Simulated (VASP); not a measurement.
# YSn3 (Pm-3m) in VASP: notebook, part 2 of 2

VASP 6.6.1. Earlier steps stand in the parts before.

## 4. Relaxation of cell and atoms, PBEsol

This run uses another cell than the first one, of 25.40 Å³/atom.

INCAR reads:

```
SYSTEM = YSn3
PREC = Accurate
ENCUT = 600
EDIFF = 1E-6
ISMEAR = 0
SIGMA = 0.1
LREAL = .False.
LASPH = .True.
NELM = 100
ALGO = Fast
ISIF = 3
LWAVE = .False.
LCHARG = .False.
GGA = PS
IBRION = 2
NSW = 100
EDIFFG = -0.005
```

KPOINTS reads:

```
Automatic mesh
0
Gamma
  10 10 10
  0 0 0
```

POSCAR reads:

```
YSn3
1.0
    4.6660000000      0.0000000000      0.0000000000
    0.0000000000      4.6660000000      0.0000000000
    0.0000000000      0.0000000000      4.6660000000
Y Sn
1 3
Direct
    0.0000000000      0.0000000000      0.0000000000
    0.0000000000      0.5000000000      0.5000000000
    0.5000000000      0.0000000000      0.5000000000
    0.5000000000      0.5000000000      0.0000000000
```

Potentials or basis: VASP PAW PBE potentials, release 64 (Y_sv, Sn_d).

Started as:

```sh
cat potpaw_PBE.64/Y_sv/POTCAR potpaw_PBE.64/Sn_d/POTCAR > POTCAR
mpirun -np 1 vasp_std > vasp.out
```

OUTCAR:

```text
SYSTEM = YSn3
   PREC = Accurate
   ENCUT = 600
   EDIFF = 1E-6
   ISMEAR = 0
   LREAL = .False.
   LASPH = .True.
   NELM = 100
   ISIF = 3
   GGA = PS
   IBRION = 2
   NSW = 100
   EDIFFG = -0.005

 ion  position               nearest neighbor table
   1  0.000  0.000  0.000-   2 3.30   3 3.30   4 3.30   2 3.30   3 3.30   2 3.30   4 3.30   2 3.30
                             3 3.30   4 3.30   3 3.30   4 3.30
   2  0.000  0.500  0.500-   1 3.30   3 3.30   4 3.30   1 3.30   4 3.30   1 3.30   3 3.30   1 3.30
                             3 3.30   4 3.30   4 3.30   3 3.30
   3  0.500  0.000  0.500-   1 3.30   2 3.30   4 3.30   1 3.30   4 3.30   2 3.30   4 3.30   4 3.30
                             1 3.30   2 3.30   1 3.30   2 3.30
   4  0.500  0.500  0.000-   1 3.30   2 3.30   3 3.30   2 3.30   3 3.30   1 3.30   3 3.30   3 3.30
                             1 3.30   2 3.30   2 3.30   1 3.30

  LATTYP: Found a simple cubic cell.
 ALAT       =     4.6660000000

  Lattice vectors:

 A1 = (   4.6660000000,   0.0000000000,   0.0000000000)
 A2 = (   0.0000000000,   4.6660000000,   0.0000000000)
 A3 = (   0.0000000000,   0.0000000000,   4.6660000000)

Analysis of symmetry for initial positions (statically):
=====================================================================
 Subroutine PRICEL returns:
 Original cell was already a primitive cell.

 Routine SETGRP: Setting up the symmetry group for a
 simple cubic supercell.

 Subroutine GETGRP returns: Found 48 space group operations
 (whereof 48 operations were pure point group operations)
 out of a pool of 48 trial point group operations.

The static configuration has the point symmetry O_h .

Analysis of symmetry for dynamics (positions and initial velocities):
=====================================================================
 Subroutine PRICEL returns:
 Original cell was already a primitive cell.

 Routine SETGRP: Setting up the symmetry group for a
 simple cubic supercell.

 Subroutine GETGRP returns: Found 48 space group operations
 (whereof 48 operations were pure point group operations)
 out of a pool of 48 trial point group operations.

The dynamic configuration has the point symmetry O_h .

 Subroutine INISYM returns: Found 48 space group operations
 (whereof 48 operations are pure point group operations),
 and found     1 'primitive' translations

----------------------------------------------------------------------------------------

                                     Primitive cell

  volume of cell :     101.5861

  direct lattice vectors                    reciprocal lattice vectors
     4.666000000  0.000000000  0.000000000     0.214316331  0.000000000  0.000000000
     0.000000000  4.666000000  0.000000000     0.000000000  0.214316331  0.000000000
     0.000000000  0.000000000  4.666000000     0.000000000  0.000000000  0.214316331

  length of vectors
     4.666000000  4.666000000  4.666000000     0.214316331  0.214316331  0.214316331

  position of ions in fractional coordinates (direct lattice)
     0.000000000  0.000000000  0.000000000
     0.000000000  0.500000000  0.500000000
     0.500000000  0.000000000  0.500000000
     0.500000000  0.500000000  0.000000000

  ion indices of the primitive-cell ions
   primitive index   ion index
[... 58 lines left out ...]
   k-points           NKPTS =     56   k-points in BZ     NKDIM =     56   number of bands    NBANDS=     31
   number of dos      NEDOS =    301   number of ions     NIONS =      4
   total plane-waves  NPLWV =  64000
   dimension x,y,z NGX =    40 NGY =   40 NGZ =   40
   dimension x,y,z NGXF=    80 NGYF=   80 NGZF=   80
   ions per type =               1   3
   NGX,Y,Z   is equivalent  to a cutoff of  14.25, 14.25, 14.25 a.u.
   NGXF,Y,Z  is equivalent  to a cutoff of  28.50, 28.50, 28.50 a.u.
 SYSTEM =  YSn3
   PREC   = accura    normal or accurate (medium, high low for compatibility)
   ISTART =      0    job   : 0-new  1-cont  2-samecut
   ICHARG =      2    charge: 1-file 2-atom 10-const
   ISPIN  =      1    spin polarized calculation?
   LNONCOLLINEAR =      F non collinear calculations
   LSORBIT =      F    spin-orbit coupling
   LASPH  =      T    aspherical Exc in radial PAW
   ENCUT  =  600.0 eV  44.10 Ry    6.64 a.u.   9.32  9.32  9.32*2*pi/ulx,y,z
   NELM   =    100;   NELMIN=  2; NELMDL= -5     # of ELM steps
   EDIFF  = 0.1E-05   stopping-criterion for ELM
   LREAL  =      F    real-space projection
   EDIFFG = -.5E-02   stopping-criterion for IOM
   NSW    =    100    number of steps for IOM
   IBRION =      2    ionic relax: 0-MD 1-quasi-New 2-CG
   NFREE  =      1    steps in history (QN), initial steepest desc. (CG)
   ISIF   =      3    stress and relaxation
   ISYM   =      2    0-nonsym 1-usesym 2-fastsym
   POTIM  = 0.5000    time-step for ionic-motion
   TEBEG  =    0.0;   TEEND  =   0.0 temperature during run
   PSTRESS=    0.0 pullay stress
   NELECT =      53.0000    total number of electrons
   NUPDOWN=      -1.0000    fix difference up-down
   EMIN   =  10.00;   EMAX   =-10.00  energy-range for DOS
   EFERMI =   0.00;   METHOD = LEGACY
   ISMEAR =     0;   SIGMA  =   0.10  broadening in eV -4-tet -1-fermi 0-gaus
   EFERMI_NEDOS =   21; number of points for ismear=-14 and -15
   IALGO  =     68    algorithm
   IMIX   =      4    mixing-type and parameters
     AMIX     =   0.40;   BMIX     =  1.00
     AMIX_MAG =   1.60;   BMIX_MAG =  1.00
  volume/ion in A,a.u.               =      25.40       171.38
  Fermi-wavevector in a.u.,A,eV,Ry     =   1.317919  2.490506 23.632102  1.736910
  Thomas-Fermi vector in A             =   2.447926
   LORBIT       =      0    0 simple, 1 ext, 2 COOP (PROOUT), +10 PAW based schemes
   GGA     = PS    functional components
   LHFCALC =     F    Hartree Fock is set to
   AEXX    =    0.0000 exact exchange contribution
   IVDW    =     0    specifies the selected vdW correction
   LEPSILON=     F    determine dielectric tensor
   LRPA    =     F    only Hartree local field effects (RPA)
 conjugate gradient relaxation of ions
 non-spin polarized calculation
 RMM-DIIS sequential band-by-band and
 Gauss-broadening in eV      SIGMA  =   0.10
  energy-cutoff  :      600.00
  volume of cell :      101.59
 maximum number of plane-waves:      3448
 NGX is ok and might be reduce to    40
   NGX = 19   NGY = 19   NGZ = 19

--------------------------------------- Ionic step        1  -------------------------------------------

 number of electron      52.9999984 magnetization

 Free energy of the ion-electron system (eV)
  ---------------------------------------------------
  ext. energy  EPLUGINS =         0.00000000
  ---------------------------------------------------
  free energy    TOTEN  =       -21.59416456 eV

  energy without entropy =      -21.58102513  energy(sigma->0) =      -21.58759485

------------------------ aborting loop because EDIFF is reached ----------------------------------------

  FORCE on cell =-STRESS in cart. coord.  units (eV):
  Direction    XX          YY          ZZ          XY          YZ          ZX
  --------------------------------------------------------------------------------------
  -------------------------------------------------------------------------------------
  Total       -0.4996974     -0.4996974     -0.4996974      0.0000000     -0.0000000     -0.0000000
  in kB       -7.8810393     -7.8810393     -7.8810393      0.0000000     -0.0000000     -0.0000000
  external PRESSURE =      -7.8810393 kB  Pullay stress =       0.0000000 kB
[... 63 lines left out ...]
--------------------------------------- Ionic step        3  -------------------------------------------

 number of electron      52.9999978 magnetization

 Free energy of the ion-electron system (eV)
  ---------------------------------------------------
  ext. energy  EPLUGINS =         0.00000000
  ---------------------------------------------------
  free energy    TOTEN  =       -21.59730116 eV

  energy without entropy =      -21.58408041  energy(sigma->0) =      -21.59069079

 E-fermi :   8.1207     XC(G=0): -10.8229

 val. band max:        8.1091791173   @ k =   0.4000   0.3000   0.0000
 cond. band min:       8.1294223919   @ k =   0.4000   0.1000   0.1000
 fundamental gap:      0.0202432746
 Fermi energy:         8.1207423454

 k-point     1 :       0.0000    0.0000    0.0000
  band No.  band energies     occupation
      1     -35.0468      2.00000
      2     -15.0877      2.00000
      3     -15.0877      2.00000
      4     -15.0877      2.00000
      5     -13.4626      2.00000
      6     -13.4626      2.00000
[... 805 lines left out ...]
     30       9.7329      0.00000
     31      10.6187      0.00000

 [... further k-points ...]

------------------------ aborting loop because EDIFF is reached ----------------------------------------

  FORCE on cell =-STRESS in cart. coord.  units (eV):
  Direction    XX          YY          ZZ          XY          YZ          ZX
  --------------------------------------------------------------------------------------
  -------------------------------------------------------------------------------------
  Total       -0.0113652     -0.0113652     -0.0113652      0.0000000     -0.0000000      0.0000000
  in kB       -0.1814990     -0.1814990     -0.1814990      0.0000000     -0.0000000      0.0000000
  external PRESSURE =      -0.1814990 kB  Pullay stress =       0.0000000 kB
[... 19 lines left out ...]
  FREE ENERGIE OF THE ION-ELECTRON SYSTEM (eV)
  ---------------------------------------------------
  free  energy   TOTEN  =       -21.5973011580 eV

  energy  without entropy=      -21.5840804122  energy(sigma->0) =      -21.59069079

 reached required accuracy - stopping structural energy minimisation
```

OSZICAR:

```text
N       E                     dE             d eps       ncg     rms          rms(c)
DAV:   1     0.544540006101E+03    0.54454E+03   -0.29291E+04  3493   0.278E+03
DAV:   2     0.469781159026E+02   -0.49756E+03   -0.49147E+03  3472   0.649E+02
DAV:   3    -0.188541988885E+02   -0.65832E+02   -0.65281E+02  4272   0.203E+02
[... 61 lines left out ...]
RMM:   7    -0.215972961431E+02   -0.56157E-05   -0.68933E-05  4518   0.494E-02    0.941E-03
RMM:   8    -0.215972989266E+02   -0.27836E-05   -0.30375E-05  3483   0.297E-02    0.935E-03
RMM:   9    -0.215972995695E+02   -0.64290E-06   -0.21908E-05  3609   0.235E-02    0.217E-03
RMM:  10    -0.215973005331E+02   -0.96358E-06   -0.10475E-05  3006   0.157E-02    0.302E-03
RMM:  11    -0.215973011580E+02   -0.62487E-06   -0.69208E-06  2747   0.111E-02
   3 F= -.21597301E+02 E0= -.21590691E+02  d E =-.313660E-02
```

Run time: 9.1 min. Hardware: 1 thread of AMD EPYC 9R45 (Zen 5), shared host; peak memory 0.38 GiB.

Results:

```
Free energy                           : -21.5973 eV
Relaxed volume                        : 25.08 Å³/atom
Relaxed cell                          : a = 4.647 Å, b = 4.647 Å, c = 4.647 Å, α = 90.00°, β = 90.00°, γ = 90.00°
Space group after relaxing (to 0.1 Å) : Pm-3m (No. 221)
Energy gained by relaxing             : 0.8 meV/atom
Ionic steps                           : 3
Pressure after relaxing               : 0.0 GPa
Band gap on the k mesh                : zero (an odd number of electrons rules out a gap without spin polarisation)
```

The path:
```tsv
step	energy change (eV)	largest force (eV/Å)	pressure (GPa)	volume (Å³)
1	0.0000	0.0000	-0.79	101.59
2	-0.0025	0.0000	0.43	99.76
3	-0.0031	0.0000	-0.02	100.33
```

Final structure:
```yaml
crystal:
  lattice:
    - [4.64663, 0.00000, 0.00000]
    - [0.00000, 4.64663, 0.00000]
    - [0.00000, 0.00000, 4.64663]
  atoms:
    - { symbol: Y, position: [0.00000, 0.00000, 0.00000] }
    - { symbol: Sn, position: [0.00000, 0.50000, 0.50000] }
    - { symbol: Sn, position: [0.50000, 0.00000, 0.50000] }
    - { symbol: Sn, position: [0.50000, 0.50000, 0.00000] }
```

Levels at points of the mesh, in eV from the Fermi level:
```tsv
k point	band 22	band 23	band 24	band 25	band 26	band 27	band 28	band 29	band 30	band 31
(0.00, 0.00, 0.00)	-5.32	-3.21	-3.21	-3.21	1.22	1.22	1.22	1.27	1.85	1.85
(0.50, 0.00, 0.00)	-4.53	-2.89	-2.89	-2.15	-0.39	-0.39	-0.02	0.58	1.36	2.41
(0.50, 0.50, 0.00)	-7.72	-4.96	-1.66	-1.66	-0.86	-0.17	0.54	0.54	1.58	1.77
(0.50, 0.50, 0.50)	-7.37	-5.24	-3.81	-3.81	-3.81	0.71	2.35	2.35	3.22	3.22
```

Caveat: the PAW data sets were made with another functional, which shifts forces and pressure a little; spin-orbit coupling is left out, which moves the levels of the heavy elements.

## 5. Overview

```csv
task,cell,k mesh,cutoff (eV),gap on the mesh (eV),pressure (GPa)
single point,"a = 4.647 Å, 4 atoms",10 × 10 × 10,520,none,-0.1
single point,"a = 4.647 Å, 4 atoms",12 × 12 × 12,520,none,-0.1
relaxation of cell and atoms,"relaxed from a = 4.666 Å, 4 atoms",10 × 10 × 10,600,none,0.0
```

Alike in all rows: level PBEsol; potentials or basis VASP PAW PBE potentials, release 64 (Y_sv, Sn_d); no spin polarisation; smearing gaussian 0.1 eV.

Caveats: the PAW data sets were made with another functional, which shifts forces and pressure a little; spin-orbit coupling is left out, which moves the levels of the heavy elements.

Total energies depend on the potentials used, so only differences within one code and one set of settings carry meaning.

The gap in the log of VASP goes by the Fermi energy; the results here count the filled bands.